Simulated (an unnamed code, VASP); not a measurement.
# Cross-check of WS2 (Tungstenite) between VASP and the unnamed code, part 2 of 2

Aim: how closely do two programs agree when they are given the same cell, functional and k mesh? The cell is taken from a series of runs on this material, whose earlier steps may have relaxed, scaled, displaced or heated it; both programs get it as it stands.

VASP 6.6.1 and the unnamed code.

So far. Step 2 (VASP: single point, r2SCAN with D4): The run ends at a pressure of -1.95 GPa, with forces up to 0.11 eV/Å. Step 3 (unnamed code: single point, r2SCAN with D4): The run ends at a pressure of -1.22 GPa, with forces up to 0.036 eV/Å.

## 6. VASP: single point, r2SCAN, pair 2

Level of this step: r2SCAN, no spin polarisation; plane waves and PAW (W, S) (VASP).

A single point takes one fixed geometry, so differences don't come from the geometry; what else differs is listed under the comparison. The cell compared in this pair holds 123.48 Å³, against 114.72 Å³ for the pair before.

Input file INCAR:

```
SYSTEM = WS2
PREC = Accurate
ENCUT = 660
EDIFF = 1E-06
NELM = 120
ISMEAR = 0
SIGMA = 0.01
LREAL = .FALSE.
ALGO = Normal
METAGGA = R2SCAN
LASPH = .TRUE.
NBANDS = 24
LORBIT = 11
LWAVE = .FALSE.
LCHARG = .FALSE.
ISIF = 2
GGA_COMPAT = .FALSE.
EFERMI = MIDGAP
LMIXTAU = .TRUE.
KPAR = 2
```

Input file POSCAR:

```
WS2
1.0
    3.1800000000      0.0000000000      0.0000000000
   -1.5900000000      2.7539607840      0.0000000000
    0.0000000000      0.0000000000     14.1000000000
W S
2 4
Direct
    0.3333333332      0.6666666668      0.1932624113
    0.6666666666      0.3333333334      0.6932624113
    0.3333333332      0.6666666668      0.5824468084
    0.6666666666      0.3333333334      0.0824468084
    0.3333333332      0.6666666668      0.8040780142
    0.6666666666      0.3333333334      0.3040780142
```

Input file KPOINTS:

```
Automatic mesh
0
Gamma
12 12 2
0 0 0
```

The projector-augmented-wave data sets are W and S (PBE family, release 64).

The run is started by

```
> mpirun -np 2 vasp_std
```

Numbers of over 12 decimals in the logs are rounded to 6 here.

The log of the run:

```text
[banner, memory and clock lines left out]
running    2 mpi-ranks, on    1 nodes
[...]
[... a notice as in an earlier step ...]

 LDA part: xc-table for (None), standard interpolation
 POSCAR, INCAR and KPOINTS ok, starting setup
[...]
entering main loop
       N       E                     dE             d eps       ncg     rms          rms(c)
DAV:   1     0.139152675394E+03    0.13915E+03   -0.18610E+04  1824   0.163E+03
DAV:   2    -0.126570453505E+03   -0.26572E+03   -0.25581E+03  2440   0.318E+02
DAV:   3    -0.146706587676E+03   -0.20136E+02   -0.19975E+02  2496   0.821E+01
DAV:   4    -0.147190920247E+03   -0.48433E+00   -0.48333E+00  2544   0.140E+01
[...]
DAV:  30    -0.140335224035E+03   -0.96488E-05   -0.10467E-05  2008   0.285E-02    0.337E-02
DAV:  31    -0.140335232533E+03   -0.84986E-05   -0.47187E-06  2072   0.197E-02    0.885E-03
DAV:  32    -0.140335233344E+03   -0.81113E-06   -0.91327E-07  1288   0.841E-03
   1 F= -.14033523E+03 E0= -.14033523E+03  d E =0.000000E+00
```

OUTCAR, selected parts (step 6):

```text
  Total       -0.5676915     -0.5676915     -1.0195228     -0.0000000     -0.0000000      0.0000000
  in kB       -7.3657846     -7.3657846    -13.2282844     -0.0000000     -0.0000000      0.0000000
  external PRESSURE =      -9.3199512 kB  Pullay stress =       0.0000000 kB

 POSITION                                       TOTAL-FORCE (eV/Angst)
 -----------------------------------------------------------------------------------
     -0.00000      1.83597      2.72500         0.000000      0.000000      0.000000
      1.59000      0.91799      9.77500         0.000000      0.000000      0.000000
     -0.00000      1.83597      8.21250         0.000000     -0.000000      0.092577
      1.59000      0.91799      1.16250        -0.000000     -0.000000      0.092577
     -0.00000      1.83597     11.33750        -0.000000      0.000000     -0.092577
      1.59000      0.91799      4.28750         0.000000      0.000000     -0.092577
 -----------------------------------------------------------------------------------
    total drift:                                0.000001     -0.000000     -0.000014

  FREE ENERGIE OF THE ION-ELECTRON SYSTEM (eV)
  ---------------------------------------------------
  free  energy   TOTEN  =      -140.3352333442 eV

  energy  without entropy=     -140.3352333442  energy(sigma->0) =     -140.33523334

[... 1 part as in an earlier step ...]

[... 2 further parts left out ...]
[key lines of the parts left out:]
E-fermi :   5.0862
```

The run ends at a pressure of -0.93 GPa, with forces up to 0.093 eV/Å.

## 7. The unnamed code: single point, r2SCAN, pair 2

The same cell, functional and mesh now go to the unnamed code, which takes its cutoff from its data sets.

The cell is taken from a series of runs on this material, whose earlier steps may have relaxed, scaled, displaced or heated it; both programs get it as it stands.

Input file input.yaml:

```yaml
crystal:
  lattice:
    - [3.18, 0.0, 0.0]
    - [-1.59, 2.753960784, 0.0]
    - [0.0, 0.0, 14.1]
  atoms:
    - { symbol: W, position: [0.3333333333, 0.6666666667, 0.1932624113] }
    - { symbol: W, position: [0.6666666667, 0.3333333333, 0.6932624113] }
    - { symbol: S, position: [0.3333333333, 0.6666666667, 0.5824468085] }
    - { symbol: S, position: [0.6666666667, 0.3333333333, 0.0824468085] }
    - { symbol: S, position: [0.3333333333, 0.6666666667, 0.8040780142] }
    - { symbol: S, position: [0.6666666667, 0.3333333333, 0.3040780142] }
kpoints:
  mp_grid: { grid: [12, 12, 2] }
hamiltonian:
  xc: r2scan
  pseudopotentials: { kind: paw, source: dft }
scf:
  occupations: { method: fixed }
  n_extra_bands: 6
  convergence: { dr2_threshold: 1.0e-09 }
output:
  eigenvalues: true
  forces: true
  stress: true
```

The run is started by

```
> dft run input.yaml --threads 16 --pin off --max-ram 73728MiB --backend cpu --events-out ev --progress --plain --runs-dir out
```

The log of the run:

```text
[...]
Crystal: 6 atoms, lattice volume = 123.482 Å³
Basis set: ecut = 950 eV, 8093 PW (Γ), exchange–correlation on 144×144×640 points (64 copies of the dense FFT grid, shifted against one another)
Bands: 46, of which v1, the nominal top of the filled ones, is band 40 counted from 1 (39 counted from 0)
Symmetry: 24 space group operations
[...]
k-points: 38 of 288
[...]
k-point 0: bands = [... 36 lower, 8.1748, 8.1748, 9.6366, 10.2400, 13.0164, 13.0164, 13.0182, 13.0182, ... 2 higher]
  k-point 1: bands = [... 36 lower, 8.1717, 8.1717, 9.9961, 9.9961, 13.0170, 13.0170, 13.0170, 13.0170, ... 2 higher]
  k-point 2: bands = [... 36 lower, 8.2741, 8.6183, 9.6145, 10.1130, 12.8391, 12.9211, 12.9609, 12.9808, ... 2 higher]
  k-point 37: bands = [... 36 lower, 7.4198, 7.4198, 9.9131, 9.9131, 11.8505, 11.8505, 13.4982, 13.4982, ... 2 higher]
[key lines of the parts left out:]
SCF converged after 10 iterations
Free energy (F): -39412.983569 eV
Fermi energy:    10.240006 eV
P = ⅓ Tr σ = -0.2580 GPa (-2.580 kbar)
```

Elapsed: 6.2 s, on 16 threads of Arm Neoverse V2, shared host; peak memory 3 GiB.

The run ends at a pressure of -0.26 GPa, with forces up to 0.026 eV/Å.

## 8. Comparison

What differs besides the data sets and the points named for the pairs above, as far as they apply: the data sets hold 80 valence electrons in the unnamed code (on PAW files that the input asks for by source) and 36 in VASP. Total energies have different zeros and are not compared.

Compared:

| quantity | unnamed code | VASP | difference |
| --- | --- | --- | --- |
| pressure (GPa) | -0.26 | -0.93 | +0.67 |
| gap on the k mesh (eV) | 1.611 | 1.629 | -0.018 |

Forces (eV/Å; atoms numbered as in POSCAR):

| atom | unnamed code x, y, z | VASP x, y, z |
| --- | --- | --- |
| W1 | 0.000, 0.000, 0.000 | 0.000, 0.000, 0.000 |
| W2 | 0.000, 0.000, 0.000 | 0.000, 0.000, 0.000 |
| S3 | 0.000, 0.000, 0.026 | 0.000, 0.000, 0.093 |
| S4 | 0.000, 0.000, 0.026 | 0.000, 0.000, 0.093 |
| S5 | 0.000, 0.000, -0.026 | 0.000, 0.000, -0.093 |
| S6 | 0.000, 0.000, -0.026 | 0.000, 0.000, -0.093 |

The forces differ by 32 meV/Å r.m.s., where the r.m.s. force is 0.012 eV/Å in the unnamed code and 0.044 eV/Å in VASP: the atoms lie near their places of rest in the unnamed code, so a percentage would say little (all taken over all components). A gap on the mesh is an upper bound, since the band edges may lie between its points; neither run holds spin-orbit coupling, which can move the band edges of a compound of W.

## 9. VASP: single point, r2SCAN, pair 3

A single point takes one fixed geometry, so differences don't come from the geometry; what else differs is listed under the comparison. The cell compared in this pair holds 137.49 Å³, against 123.48 Å³ for the pair before.

INCAR is that of step 6.

Input file POSCAR:

```
WS2
1.0
    3.1800000000      0.0000000000      0.0000000000
   -1.5900000000      2.7539607840      0.0000000000
    0.0000000000      0.0000000000     15.7000000000
W S
2 4
Direct
    0.3333333332      0.6666666668      0.1480891720
    0.6666666666      0.3333333334      0.6480891720
    0.3333333332      0.6666666668      0.5485668790
    0.6666666666      0.3333333334      0.0485668790
    0.3333333332      0.6666666668      0.7476114650
    0.6666666666      0.3333333334      0.2476114650
```

KPOINTS is that of step 6.

The run is started by

```
> mpirun -np 2 vasp_std
```

The log of the run:

```text
[... set-up lines as in an earlier step ...]
 entering main loop
       N       E                     dE             d eps       ncg     rms          rms(c)
DAV:   1     0.141467577490E+03    0.14147E+03   -0.18148E+04  1824   0.160E+03
DAV:   2    -0.125508730840E+03   -0.26698E+03   -0.25552E+03  2488   0.306E+02
DAV:   3    -0.146682833335E+03   -0.21174E+02   -0.21017E+02  2488   0.836E+01
DAV:   4    -0.147154867969E+03   -0.47203E+00   -0.47081E+00  2520   0.139E+01
[...]
DAV:  28    -0.140297651517E+03    0.25438E-05   -0.34908E-06  1600   0.184E-02    0.378E-03
DAV:  29    -0.140297655064E+03   -0.35474E-05   -0.11354E-06  1368   0.119E-02    0.340E-03
DAV:  30    -0.140297655089E+03   -0.24642E-07   -0.23092E-07  1224   0.477E-03
   1 F= -.14029766E+03 E0= -.14029766E+03  d E =0.000000E+00
```

Parts of OUTCAR (step 9):

```text
  Total       -0.5818434     -0.5818434     -0.9398851      0.0000000      0.0000000      0.0000000
  in kB       -6.7800382     -6.7800382    -10.9521866      0.0000000      0.0000000      0.0000000
  external PRESSURE =      -8.1707543 kB  Pullay stress =       0.0000000 kB

 POSITION                                       TOTAL-FORCE (eV/Angst)
 -----------------------------------------------------------------------------------
     -0.00000      1.83597      2.32500         0.000000      0.000000      0.000000
      1.59000      0.91799     10.17500         0.000000      0.000000      0.000000
     -0.00000      1.83597      8.61250        -0.000000     -0.000000      0.110012
      1.59000      0.91799      0.76250         0.000000     -0.000000      0.110012
     -0.00000      1.83597     11.73750        -0.000000      0.000000     -0.110012
      1.59000      0.91799      3.88750         0.000000      0.000000     -0.110012
 -----------------------------------------------------------------------------------
    total drift:                                0.000001     -0.000000      0.000002

  FREE ENERGIE OF THE ION-ELECTRON SYSTEM (eV)
  ---------------------------------------------------
  free  energy   TOTEN  =      -140.2976550890 eV

  energy  without entropy=     -140.2976550890  energy(sigma->0) =     -140.29765509

[... 1 part as in an earlier step ...]

[... 2 further parts left out ...]
[key lines of the parts left out:]
E-fermi :   3.9939
```

The run ends at a pressure of -0.82 GPa, with forces up to 0.11 eV/Å.

## 10. The unnamed code: single point, r2SCAN, pair 3

The same cell, functional and mesh now go to the unnamed code, which takes its cutoff from its data sets.

The cell is taken from a series of runs on this material, whose earlier steps may have relaxed, scaled, displaced or heated it; both programs get it as it stands.

input.yaml, the sections that differ from step 7:

```yaml
crystal:
  lattice:
    - [3.18, 0.0, 0.0]
    - [-1.59, 2.753960784, 0.0]
    - [0.0, 0.0, 15.7]
  atoms:
    - { symbol: W, position: [0.3333333333, 0.6666666667, 0.148089172] }
    - { symbol: W, position: [0.6666666667, 0.3333333333, 0.648089172] }
    - { symbol: S, position: [0.3333333333, 0.6666666667, 0.548566879] }
    - { symbol: S, position: [0.6666666667, 0.3333333333, 0.048566879] }
    - { symbol: S, position: [0.3333333333, 0.6666666667, 0.747611465] }
    - { symbol: S, position: [0.6666666667, 0.3333333333, 0.247611465] }
# kpoints, hamiltonian, scf, output: as in step 7
```

The run is started by

```
> dft run input.yaml --threads 16 --pin off --max-ram 73728MiB --backend cpu --events-out ev --progress --plain --runs-dir out
```

The log of the run:

```text
[...]
Crystal: 6 atoms, lattice volume = 137.494 Å³
Basis set: ecut = 950 eV, 9037 PW (Γ), exchange–correlation on 144×144×720 points (64 copies of the dense FFT grid, shifted against one another)
Bands: 46, of which v1, the nominal top of the filled ones, is band 40 counted from 1 (39 counted from 0)
Symmetry: 24 space group operations
[...]
k-points: 38 of 288
[...]
k-point 0: bands = [... 36 lower, 6.5607, 6.5607, 8.1696, 8.4485, 11.4061, 11.4061, 11.4065, 11.4065, ... 2 higher]
  k-point 1: bands = [... 36 lower, 6.5603, 6.5603, 8.3195, 8.3195, 11.4063, 11.4063, 11.4063, 11.4063, ... 2 higher]
  k-point 2: bands = [... 36 lower, 6.7284, 6.8639, 8.1277, 8.3567, 11.2358, 11.3134, 11.3351, 11.3398, ... 2 higher]
  k-point 37: bands = [... 36 lower, 5.8122, 5.8122, 8.3038, 8.3038, 10.2392, 10.2392, 11.9108, 11.9108, ... 2 higher]
[key lines of the parts left out:]
SCF converged after 10 iterations
Free energy (F): -39412.946325 eV
Fermi energy:    8.448545 eV
P = ⅓ Tr σ = -0.2092 GPa (-2.092 kbar)
```

Run time: 7 s. Hardware: 16 threads of Arm Neoverse V2, shared host; peak memory 3.2 GiB.

The run ends at a pressure of -0.21 GPa, with forces up to 0.043 eV/Å.

## 11. Side by side

What differs besides the data sets and the points named for the pairs above, as far as they apply: the data sets hold 80 valence electrons in the unnamed code (on PAW files that the input asks for by source) and 36 in VASP. Total energies have different zeros and are not compared.

Compared:

| quantity | unnamed code | VASP | difference |
| --- | --- | --- | --- |
| pressure (GPa) | -0.21 | -0.82 | +0.61 |
| gap on the k mesh (eV) | 1.791 | 1.806 | -0.016 |

Forces (eV/Å; atoms numbered as in POSCAR):

| atom | unnamed code x, y, z | VASP x, y, z |
| --- | --- | --- |
| W1 | 0.000, 0.000, 0.000 | 0.000, 0.000, 0.000 |
| W2 | 0.000, 0.000, 0.000 | 0.000, 0.000, 0.000 |
| S3 | 0.000, 0.000, 0.043 | 0.000, 0.000, 0.110 |
| S4 | 0.000, 0.000, 0.043 | 0.000, 0.000, 0.110 |
| S5 | 0.000, 0.000, -0.043 | 0.000, 0.000, -0.110 |
| S6 | 0.000, 0.000, -0.043 | 0.000, 0.000, -0.110 |

The forces differ by 32 meV/Å r.m.s., which is 61.3 % of the r.m.s. force of 0.052 eV/Å (both taken over all components). A gap on the mesh is an upper bound, since the band edges may lie between its points; neither run holds spin-orbit coupling, which can move the band edges of a compound of W.

## 12. What came out

```json
{
 "r.m.s. force difference (single point, r2SCAN with D4)": "33 meV/Å",
 "difference in pressure (single point, r2SCAN with D4)": "0.73 GPa",
 "r.m.s. force difference (single point, r2SCAN, pair 2)": "32 meV/Å",
 "difference in pressure (single point, r2SCAN, pair 2)": "0.67 GPa",
 "r.m.s. force difference (single point, r2SCAN, pair 3)": "32 meV/Å",
 "difference in pressure (single point, r2SCAN, pair 3)": "0.61 GPa"
}
```

The r.m.s. force difference is 33 meV/Å (single point, r2SCAN with D4), beyond the 12 meV/Å picked in this series as the mark of a large difference. The data sets hold unlike numbers of valence electrons (80 in the unnamed code and 36 in VASP), so part of the differences may come from the potentials. Single point, r2SCAN with D4, VASP with the data sets W_sv and S and a cutoff of 550 eV: r.m.s. force difference goes from 33 to 4.8 meV/Å; the difference in pressure goes from 0.73 to -0.11 GPa; the difference in gap on the k mesh goes from -0.013 to -0.0075 eV. What causes the difference of the single point, r2SCAN, pair 2 pair stays open here. What causes the difference of the single point, r2SCAN, pair 3 pair stays open here. 2 further pairs of this series are not shown here. Such differences can come from data sets, numerical settings and the points named under the comparisons, not from the functional's error against experiment.

[Lines on the potential files, build, host, timing and source positions are cut from VASP's logs without a mark.]

[Logs are printed without paths, hosts, clocks, repeated set-up lines and the standing remarks that a program may print on its own settings, such as how far it seeks lower states.]

[Hosts, paths, dates, database ids (printed as entryN), source tags and the programs' standing remarks are cut or masked in the printed files.]

[VASP runs that did not converge can be left out without a line of their own.]
